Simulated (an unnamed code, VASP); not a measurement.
**Al2O3 (glassy Al2O3) in two plane-wave programs**

One calculation is typed for both programs; each brings its own data sets. How far apart do they land? Of the first pair: The structure shown is the start of the unnamed-code relaxation below; VASP solves that cell, so the two are compared at the walk's first step.

Method: plane waves, with VASP 6.6.1 beside it; PBE, in the unnamed code.

## Step 1: The starting structure

The cell holds 180 atoms: 72 Al and 108 O. Cell: a = 12.679 Å, b = 12.411 Å, c = 12.422 Å, α = 90.2°, β = 88.7°, γ = 90.9°. As first built, before any earlier steps moved the atoms or strained the cell (in the runner's words): 180 atoms (72 Al, 108 O) placed at random at 3.05 g/cm^3, melted at 4500 K for 20 ps at fixed volume with the Morse and Coulomb pair potential with partial charges (Pedone, Malavasi, Menziani, Cormack and Segre, J. Phys. Chem. B 110, 11780 (2006)). Quenched from 4500 K to 300 K at 20 K/ps and fixed volume, held 5 ps. The density is a measured one.

## Step 2: unnamed code: relaxation, PBE

The unnamed code runs on its default PAW (the set named soft_2) files.

The two programs are compared at the cell with which this relaxation starts, whose forces are those of its first step.

input.yaml reads:

```yaml
crystal:
  lattice:
    - [12.67745, -0.1011, 0.1406]
    - [-0.1011, 12.41078, -0.0217]
    - [0.1406, -0.0217, 12.42155]
  atoms:
    - { symbol: Al, position: [0.10808, 0.34487, 0.83625] }
    - { symbol: Al, position: [0.62816, 0.66953, 0.24483] }
    - { symbol: Al, position: [0.87015, 0.3545, 0.75955] }
    - { symbol: Al, position: [0.92753, 0.41412, 0.98482] }
    - { symbol: Al, position: [0.46973, 0.65959, 0.40268] }
    - { symbol: Al, position: [0.22882, 0.57151, 0.77439] }
    - { symbol: Al, position: [0.94894, 0.80466, 0.67877] }
    - { symbol: Al, position: [0.31956, 0.53944, 0.00975] }
    - { symbol: Al, position: [0.53453, 0.65987, 0.95936] }
    - { symbol: Al, position: [0.81442, 0.53231, 0.3229] }
    - { symbol: Al, position: [0.23265, 0.12429, 0.81143] }
    - { symbol: Al, position: [0.30699, 0.93556, 0.12037] }
    - { symbol: Al, position: [0.00433, 0.14294, 0.72912] }
    - { symbol: Al, position: [0.14216, 0.92858, 0.95505] }
    - { symbol: Al, position: [0.43291, 0.24761, 0.78895] }
    - { symbol: Al, position: [0.11532, 0.4091, 0.48837] }
    - { symbol: Al, position: [0.44507, 0.0824, 0.53055] }
    - { symbol: Al, position: [0.51397, 0.40947, 0.97212] }
    - { symbol: Al, position: [0.81485, 0.58377, 0.68603] }
    - { symbol: Al, position: [0.92966, 0.05766, 0.48553] }
    - { symbol: Al, position: [0.67742, 0.53929, 0.84904] }
    - { symbol: Al, position: [0.1066, 0.62743, 0.44246] }
    - { symbol: Al, position: [0.67463, 0.18539, 0.77464] }
    - { symbol: Al, position: [0.78945, 0.15796, 0.59559] }
    - { symbol: Al, position: [0.57209, 0.86051, 0.10669] }
    - { symbol: Al, position: [0.59997, 0.3996, 0.69273] }
    - { symbol: Al, position: [0.18187, 0.76353, 0.63583] }
    - { symbol: Al, position: [0.91235, 0.9427, 0.8865] }
    - { symbol: Al, position: [0.89223, 0.74781, 0.36209] }
    - { symbol: Al, position: [0.41257, 0.14891, 0.1873] }
[... 144 atom lines left out ...]
    - { symbol: O, position: [0.20533, 0.88652, 0.39657] }
    - { symbol: O, position: [0.88042, 0.72733, 0.22414] }
    - { symbol: O, position: [0.46765, 0.84359, 0.20182] }
    - { symbol: O, position: [0.0096, 0.09361, 0.147] }
    - { symbol: O, position: [0.00663, 0.92507, 0.99319] }
    - { symbol: O, position: [0.06923, 0.83965, 0.60681] }
kpoints:
  mp_grid: { grid: [1, 1, 1] }
hamiltonian:
  xc: pbe
scf:
  occupations: { method: gaussian, width: 0.025 }
output:
  forces: true
  eigenvalues: true
  stress: true
relax:
  f_tol: 0.05
  max_steps: 70
```

Started as:

```
$ dft run input.yaml --threads 4 --pin off --max-ram 8192MiB --backend cpu --events-out ev --progress --plain --runs-dir out
```

Numbers of over 12 decimals in the logs are rounded to 6 here.

What it wrote:

```text
Warning: output.stress: scf.convergence.dr2_threshold = 1e-7 eV (the SCF's general default) is looser than the 1.08e-8 eV advised for a printed stress (1e-10 eV for each atom of the cell: 180, of which 108 are counted). What an SCF threshold leaves in a stress goes as its square root, and in the free energy as the threshold itself, and one threshold admits the most on a small cell: [figures from the program's tests c [...]
Engine: dft, aarch64-unknown-linux-gnu
Pseudopotentials: kind: paw
Pseudopotential: Al, paw, valence charge 3, recommended cutoff 420 eV (normal), Al.paw
Pseudopotential: O, paw, valence charge 6, recommended cutoff 420 eV (normal), O.paw
Functional definition: PBE
  parameter kappa = 0.804
  parameter beta = 0.066725
  exchange = pbe_x(kappa = kappa, mu = beta*pi^2/3)
  correlation = pbe_c(beta = beta)
Crystal: 180 atoms, lattice volume = 1953.992 Å³
Basis set: ecut = 420 eV, 38219 PW (Γ), exchange–correlation on 180×180×180 points (8 copies of the dense FFT grid, shifted against one another)
Bands: 612, of which v1, the nominal top of the filled ones, is band 432 counted from 1 (431 counted from 0)
Symmetry: 1 space group operations
Space group: P1 (ITA 1), of the structure as read, at distance tolerance 1.3e-4 Å
k-points: 1
Non-local potential: Al, projectors of the file, l = 0: 2, l = 1: 2, l = 2: 1
Non-local potential: O, projectors of the file, l = 0: 2, l = 1: 2, l = 2: 1
PAW form: soft (Blöchl's): semilocal exchange-correlation on the pseudo side does not see the compensation charge
PAW one-centre angular grid: Al, 110 points (default); XC on 64 Gauss nodes
PAW one-centre angular grid: O, 110 points (default); XC on 64 Gauss nodes
Initial density: superposition of atomic densities (neutral atoms: chi_scale 0, normalization atom), corrected by the library's trained network
Initial wavefunctions: pseudopotential atomic-orbital guess
Functional: x = pbe(κ = 0.804, μ = 0.219515), c = pbe(β = 0.066725)
SCF iter   1: F=—  HF=-100227.843549 eV  |F-HF|=—  |Δ(HF+E_count)|=         —  Δρ=2.45e-3  dr2=1.55e-1  ethr=1.77e-3  ⟨swp⟩=6.0  Hψ=2731  notcnv=0  defer=80
preconditioner: auto → Resta (q_TF=auto, 2.381 Å⁻¹)  ε∞=3.4  [insulator: Δε(μ)=3.684 eV  Ē_g=15.782 eV  σ=0.025 eV  W_gap=1.00  n_scr=454 (ndim 8)  ℏωp=24.7 eV  f_vac=0.035  D(μ)=0.00/eV (n_scr^D=0)  ε∞_Penn≈3.4]
SCF iter   2: F=—  HF=-100227.831226 eV  |F-HF|=—  |Δ(HF+E_count)|=   1.23e-2  Δρ=1.31e-3  dr2=3.53e-2  ethr=1.80e-5  ⟨swp⟩=2.0  Hψ=1143  notcnv=0  defer=173
SCF iter   3: F=—  HF=-100227.838070 eV  |F-HF|=—  |Δ(HF+E_count)|=   6.84e-3  Δρ=5.52e-4  dr2=9.18e-3  ethr=4.08e-6  ⟨swp⟩=2.0  Hψ=782  notcnv=0  defer=173
SCF iter   4: F=—  HF=-100227.838258 eV  |F-HF|=—  |Δ(HF+E_count)|=   1.88e-4  Δρ=1.58e-4  dr2=4.89e-4  ethr=1.06e-6  ⟨swp⟩=2.0  Hψ=781  notcnv=0  defer=173
SCF iter   5: F=—  HF=-100227.838406 eV  |F-HF|=—  |Δ(HF+E_count)|=   1.48e-4  Δρ=1.04e-4  dr2=1.64e-4  ethr=5.66e-8  ⟨swp⟩=2.0  Hψ=963  notcnv=0  defer=173
SCF iter   6: F=-100227.838400 eV  HF=-100227.838395 eV  |F-HF|=5.41e-6  |Δ(HF+E_count)|=   1.11e-5  Δρ=2.20e-5  dr2=9.67e-6  ethr=7.23e-9  ⟨swp⟩=16.0  Hψ=3607  notcnv=0
SCF 1 converged in 6 iterations: F = -100227.838400 eV  dr2 = 9.67e-6
  greatest PAW one-centre occupation: 0.866 electrons in one spin orbital (limit 2), on the O atom at site 170 (counted from 0), in its partial waves of l = 0
relax step   1: F+E_penalty+E_count = -100227.83840016 eV  Δ(F+E_penalty+E_count) = +0.000e0 eV  max|allowed force component| = 3.538e-1 eV/Å  Δτ_max = 0.0000 Å  (6 SCF iters, dr2 threshold 6.25e-5 eV, accepted)
Initial density: handed on by an earlier stage of this run
Initial wavefunctions: those handed on with the density
iter 1 solved again at ethr=7.39e-6 eV; its pass at ethr=3.10e-3 eV (dr2=6.38e-2 eV) is discarded
SCF iter   1: F=—  HF=-100228.030226 eV  |F-HF|=—  |Δ(HF+E_count)|=         —  Δρ=1.98e-3  dr2=6.82e-2  ethr=7.39e-6  ⟨swp⟩=3.0  Hψ=1751  notcnv=0  defer=173
[...]
- { symbol: O, position: [0.450047, 0.528652, 0.957246] }
    - { symbol: O, position: [0.194557, 0.989857, 0.074421] }
    - { symbol: O, position: [0.666928, 0.860919, 0.758010] }
    - { symbol: O, position: [0.783705, 0.246045, 0.479516] }
    - { symbol: O, position: [0.911899, 0.284998, 0.038530] }
    - { symbol: O, position: [0.861090, 0.895552, 0.640122] }
    - { symbol: O, position: [0.308895, 0.168518, 0.092115] }
    - { symbol: O, position: [0.912524, 0.474020, 0.694368] }
    - { symbol: O, position: [0.434164, 0.290356, 0.918558] }
    - { symbol: O, position: [0.992174, 0.282721, 0.779898] }
    - { symbol: O, position: [0.193477, 0.787718, 0.937322] }
    - { symbol: O, position: [0.268400, 0.801036, 0.155371] }
    - { symbol: O, position: [0.987358, 0.392306, 0.434107] }
    - { symbol: O, position: [0.812630, 0.638218, 0.415938] }
    - { symbol: O, position: [0.873132, 0.514063, 0.066925] }
    - { symbol: O, position: [0.383655, 0.021474, 0.430228] }
    - { symbol: O, position: [0.124404, 0.468420, 0.184390] }
    - { symbol: O, position: [0.784796, 0.923019, 0.941975] }
    - { symbol: O, position: [0.359302, 0.666679, 0.315474] }
    - { symbol: O, position: [0.669914, 0.789352, 0.162704] }
    - { symbol: O, position: [0.609393, 0.703648, 0.379662] }
    - { symbol: O, position: [0.070961, 0.673267, 0.095120] }
    - { symbol: O, position: [0.196937, 0.236449, 0.896724] }
    - { symbol: O, position: [0.480217, 0.466153, 0.665053] }
[...]
- { symbol: O, position: [0.943237, 0.545730, 0.262417] }
    - { symbol: O, position: [0.496394, 0.760877, 0.648272] }
    - { symbol: O, position: [0.207307, 0.887972, 0.398100] }
    - { symbol: O, position: [0.875240, 0.732068, 0.218040] }
    - { symbol: O, position: [0.465321, 0.840396, 0.205990] }
    - { symbol: O, position: [0.012620, 0.093213, 0.146830] }
    - { symbol: O, position: [0.0054001, 0.920233, 1.000570] }
    - { symbol: O, position: [0.072090, 0.843514, 0.605787] }
```

Elapsed: 7.8 min, on 4 threads of Arm Neoverse N1, shared host; peak memory 3.1 GiB.

## Step 3: VASP: single point, PBE, start cell, pair 1

The same cell, functional, mesh and smearing now go to VASP, with its own data sets.

Lines of VASP's logs that name or quote its potential files are left out.

INCAR reads:

```
SYSTEM = Al2O3
PREC = Accurate
ENCUT = 520
EDIFF = 1E-06
NELM = 120
ISMEAR = 0
SIGMA = 0.025
LREAL = Auto
ALGO = Normal
GGA = PE
NBANDS = 558
LORBIT = 11
LWAVE = .FALSE.
LCHARG = .FALSE.
ISIF = 2
LASPH = .TRUE.
GGA_COMPAT = .FALSE.
EFERMI = MIDGAP
```

POSCAR reads:

```
Al2O3
1.0
   12.6774500000     -0.1011000000      0.1406000000
   -0.1011000000     12.4107800000     -0.0217000000
    0.1406000000     -0.0217000000     12.4215500000
Al O
72 108
Direct
    0.1080808622      0.3448674089      0.8362472842
    0.6281599346      0.6695324430      0.2448333394
    0.8701472235      0.3545026221      0.7595469170
    0.9275289543      0.4141193176      0.9848187882
    0.4697291814      0.6595901068      0.4026767338
    0.2288236192      0.5715062502      0.7743904009
    0.9489381959      0.8046606981      0.6787671769
    0.3195569539      0.5394438322      0.0097472718
    0.5345338544      0.6598666264      0.9593620479
    0.8144237383      0.5323070116      0.3229019796
    0.2326476507      0.1242894204      0.8114274644
    0.3069908965      0.9355615629      0.1203665216
    0.0043334230      0.1429370272      0.7291193494
    0.1421579103      0.9285795641      0.9550468963
    0.4329109054      0.2476063188      0.7889519250
    0.1153225451      0.4091005281      0.4883660358
    0.4450686430      0.0823968599      0.5305466194
    0.5139691063      0.4094712220      0.9721187347
    0.8148533862      0.5837722210      0.6860335040
    0.9296636157      0.0576615653      0.4855304331
    0.6774191662      0.5392901320      0.8490371541
    0.1066005618      0.6274286288      0.4424590460
    0.6746331427      0.1853884420      0.7746432216
    0.7894513708      0.1579624972      0.5955883866
    0.5720864023      0.8605061952      0.1066885885
    0.5999709456      0.3996033581      0.6927328295
    0.1818737211      0.7635285574      0.6358302406
    0.9123495348      0.9427026784      0.8864980863
    0.8922294171      0.7478064778      0.3620868526
    0.4125688265      0.1489088568      0.1872974102
[... 144 atom lines left out ...]
    0.2053306954      0.8865167557      0.3965662834
    0.8804230337      0.7273333874      0.2241423700
    0.4676501218      0.8435939551      0.2018229916
    0.0095993683      0.0936089771      0.1470011105
    0.0066324159      0.9250685879      0.9931885691
    0.0692308907      0.8396464171      0.6068072394
```

KPOINTS reads:

```
Automatic mesh
0
Gamma
1 1 1
0 0 0
```

Potentials, in the order of the species: Al and O (PBE family, release 64).

Started as:

```
$ export OMP_NUM_THREADS=3
$ mpirun -np 1 vasp_gam
```

What it wrote:

```text
[banner, memory and clock lines left out]
running    1 mpi-ranks, on    1 nodes
[...]
Offloading initialized ...    1 GPUs detected
[...]
LDA part: xc-table for (Slater+PW92), standard interpolation
 POSCAR, INCAR and KPOINTS ok, starting setup
[...]
entering main loop
       N       E                     dE             d eps       ncg     rms          rms(c)
DAV:   1     0.740259981906E+04    0.74026E+04   -0.50813E+05  1124   0.153E+03
DAV:   2    -0.849008741230E+03   -0.82516E+04   -0.79519E+04  1362   0.365E+02
DAV:   3    -0.150317616144E+04   -0.65417E+03   -0.64928E+03  1320   0.107E+02
DAV:   4    -0.151506565543E+04   -0.11889E+02   -0.11844E+02  1296   0.160E+01
[...]
DAV:  17    -0.132135220019E+04    0.65522E-05   -0.99937E-05  1288   0.172E-02    0.134E-02
DAV:  18    -0.132135219904E+04    0.11421E-05   -0.17033E-05  1320   0.770E-03    0.902E-03
DAV:  19    -0.132135219828E+04    0.76454E-06   -0.92737E-06  1304   0.644E-03
   1 F= -.13213522E+04 E0= -.13213522E+04  d E =0.000000E+00
```

From OUTCAR (step 3):

```text
  FREE ENERGIE OF THE ION-ELECTRON SYSTEM (eV)
  ---------------------------------------------------
  free  energy   TOTEN  =     -1321.3521982789 eV

  energy  without entropy=    -1321.3521982789  energy(sigma->0) =    -1321.35219828
```

The run ends at a pressure of 5.62 GPa, with forces up to 0.41 eV/Å.

## Step 4: Side by side

Known differences besides the potentials themselves: the cutoff is 420 eV in the unnamed code and 520 eV in VASP (PREC = Accurate, projectors in real space). Total energies have different zeros and are not compared.

Forces on 10 of the 180 atoms, those with the largest forces and the largest differences (eV/Å; atoms numbered as in POSCAR):

```
atom         unnamed x, y, z            VASP x, y, z
Al13    0.093, 0.089, -0.104    0.110, 0.117, -0.127
Al18    0.114, -0.126, 0.229    0.103, -0.151, 0.255
Al51    0.128, 0.013, -0.005    0.162, 0.017, -0.029
Al70   -0.171, 0.139, -0.037   -0.207, 0.160, -0.041
O108  -0.021, -0.354, -0.148  -0.024, -0.376, -0.163
O139   -0.293, 0.070, -0.038   -0.309, 0.059, -0.046
O142     0.166, 0.176, 0.262     0.163, 0.178, 0.282
O148     0.079, 0.225, 0.187     0.072, 0.233, 0.189
O161  -0.079, -0.033, -0.319  -0.084, -0.036, -0.333
O166    -0.057, 0.053, 0.296    -0.064, 0.053, 0.302
```

The forces differ by 11 meV/Å r.m.s., which is 10.3 % of the r.m.s. force of 0.103 eV/Å (both taken over all components).

## Step 5: unnamed code: relaxation, PBE

This run makes the geometry at which the two programs are then compared.

The structure compared here is the end of the unnamed-code relaxation.

This is the run of step 2 again, met here at its other cell.

## Step 6: VASP: single point, PBE, relaxed atoms in a fixed cell, pair 2

The same cell, functional, mesh and smearing now go to VASP, with its own data sets.

INCAR: that of step 3 with these lines changed.

```diff
@@ -2,3 +2,3 @@
 PREC = Accurate
-ENCUT = 520
+ENCUT = 600
 EDIFF = 1E-06
```

POSCAR reads:

```
Al2O3
1.0
   12.6774500000     -0.1011000000      0.1406000000
   -0.1011000000     12.4107800000     -0.0217000000
    0.1406000000     -0.0217000000     12.4215500000
Al O
72 108
Direct
    0.1126800000      0.3429400000      0.8337700000
    0.6291100000      0.6751800000      0.2379100000
    0.8674700000      0.3562000000      0.7576900000
    0.9326800000      0.4195700000      0.9792600000
    0.4732500000      0.6586300000      0.4005800000
    0.2292900000      0.5719300000      0.7719800000
    0.9530300000      0.8069400000      0.6785500000
    0.3215200000      0.5358900000      0.0080400000
    0.5344200000      0.6587900000      0.9551700000
    0.8134400000      0.5333500000      0.3205900000
    0.2228500000      0.1143900000      0.8184500000
    0.3128000000      0.9322900000      0.1247800000
    0.0001700000      0.1433700000      0.7336700000
    0.1401800000      0.9211000000      0.9599100000
    0.4197500000      0.2373300000      0.7734300000
    0.1141600000      0.4105400000      0.4899300000
    0.4499000000      0.0882100000      0.5375700000
    0.5113500000      0.4024700000      0.9653500000
    0.8134900000      0.5837900000      0.6794400000
    0.9281400000      0.0582300000      0.4896300000
    0.6766700000      0.5374100000      0.8438000000
    0.1061100000      0.6287700000      0.4446700000
    0.6682900000      0.1845300000      0.7759800000
    0.7854800000      0.1607600000      0.5972000000
    0.5586000000      0.8691500000      0.0990300000
    0.5974900000      0.3944500000      0.6925900000
    0.1844500000      0.7664700000      0.6365200000
    0.9139300000      0.9405100000      0.8915700000
    0.8937300000      0.7498700000      0.3564000000
    0.4147100000      0.1464200000      0.1897700000
[... 144 atom lines left out ...]
    0.2073100000      0.8879700000      0.3981000000
    0.8752400000      0.7320700000      0.2180400000
    0.4653200000      0.8404000000      0.2059900000
    0.0126200000      0.0932100000      0.1468300000
    0.0054000000      0.9202300000      0.0005700000
    0.0720900000      0.8435100000      0.6057900000
```

KPOINTS is that of step 3.

What it wrote:

```text
[... set-up lines as in an earlier step ...]
 entering main loop
       N       E                     dE             d eps       ncg     rms          rms(c)
DAV:   1     0.791234437144E+04    0.79123E+04   -0.55111E+05  1132   0.172E+03
DAV:   2    -0.800569666479E+03   -0.87129E+04   -0.83797E+04  1370   0.382E+02
DAV:   3    -0.149859560584E+04   -0.69803E+03   -0.69276E+03  1312   0.112E+02
DAV:   4    -0.151161692345E+04   -0.13021E+02   -0.12965E+02  1312   0.168E+01
[...]
DAV:  17    -0.132216169482E+04    0.44710E-05   -0.75461E-05  1304   0.153E-02    0.123E-02
DAV:  18    -0.132216169377E+04    0.10543E-05   -0.16279E-05  1296   0.787E-03    0.802E-03
DAV:  19    -0.132216169311E+04    0.65667E-06   -0.74041E-06  1312   0.576E-03
   1 F= -.13221617E+04 E0= -.13221617E+04  d E =0.000000E+00
```

From OUTCAR (step 6):

```text
  FREE ENERGIE OF THE ION-ELECTRON SYSTEM (eV)
  ---------------------------------------------------
  free  energy   TOTEN  =     -1322.1616931124 eV

  energy  without entropy=    -1322.1616931124  energy(sigma->0) =    -1322.16169311
```

The run ends at a pressure of 2.57 GPa, with forces up to 0.055 eV/Å.

## Step 7: Side by side

What differs besides the data sets and the points named for the pairs above, as far as they apply: the cutoff is 420 eV in the unnamed code and 600 eV in VASP (PREC = Accurate, projectors in real space). Total energies have different zeros and are not compared.

Both answers:

```
              quantity  unnamed  VASP  difference
        pressure (GPa)    2.90   2.57       +0.33
gap on the k mesh (eV)   3.617  3.605      +0.012
```

The largest component of a force difference here is 35 meV/Å. A gap on the mesh is an upper bound, since the band edges may lie between its points.

## Step 8: Outcome

- r.m.s. force difference (single point, PBE, start cell, pair 1): 11 meV/Å
- difference in gap on the k mesh (single point, PBE, relaxed atoms in a fixed cell, pair 2): 0.012 eV
- r.m.s. force difference (single point, PBE, relaxed atoms in a fixed cell, pair 2): 9.2 meV/Å

**Reading.** The r.m.s. force difference is 11 meV/Å (single point, PBE, start cell, pair 1), within the 12 meV/Å picked in this series as the mark of a large difference. How closely two codes agree says nothing of how well the functional describes the real material.

[Lines on the potential files, build, host, timing and source positions are cut from VASP's logs without a mark.]

[Logs are printed without paths, hosts, clocks, repeated set-up lines and the standing remarks that a program may print on its own settings, such as how far it seeks lower states.]

[Hosts, paths, dates, database ids (printed as entryN), source tags and the programs' standing remarks are cut or masked in the printed files.]

[VASP runs that did not converge can be left out without a line of their own.]
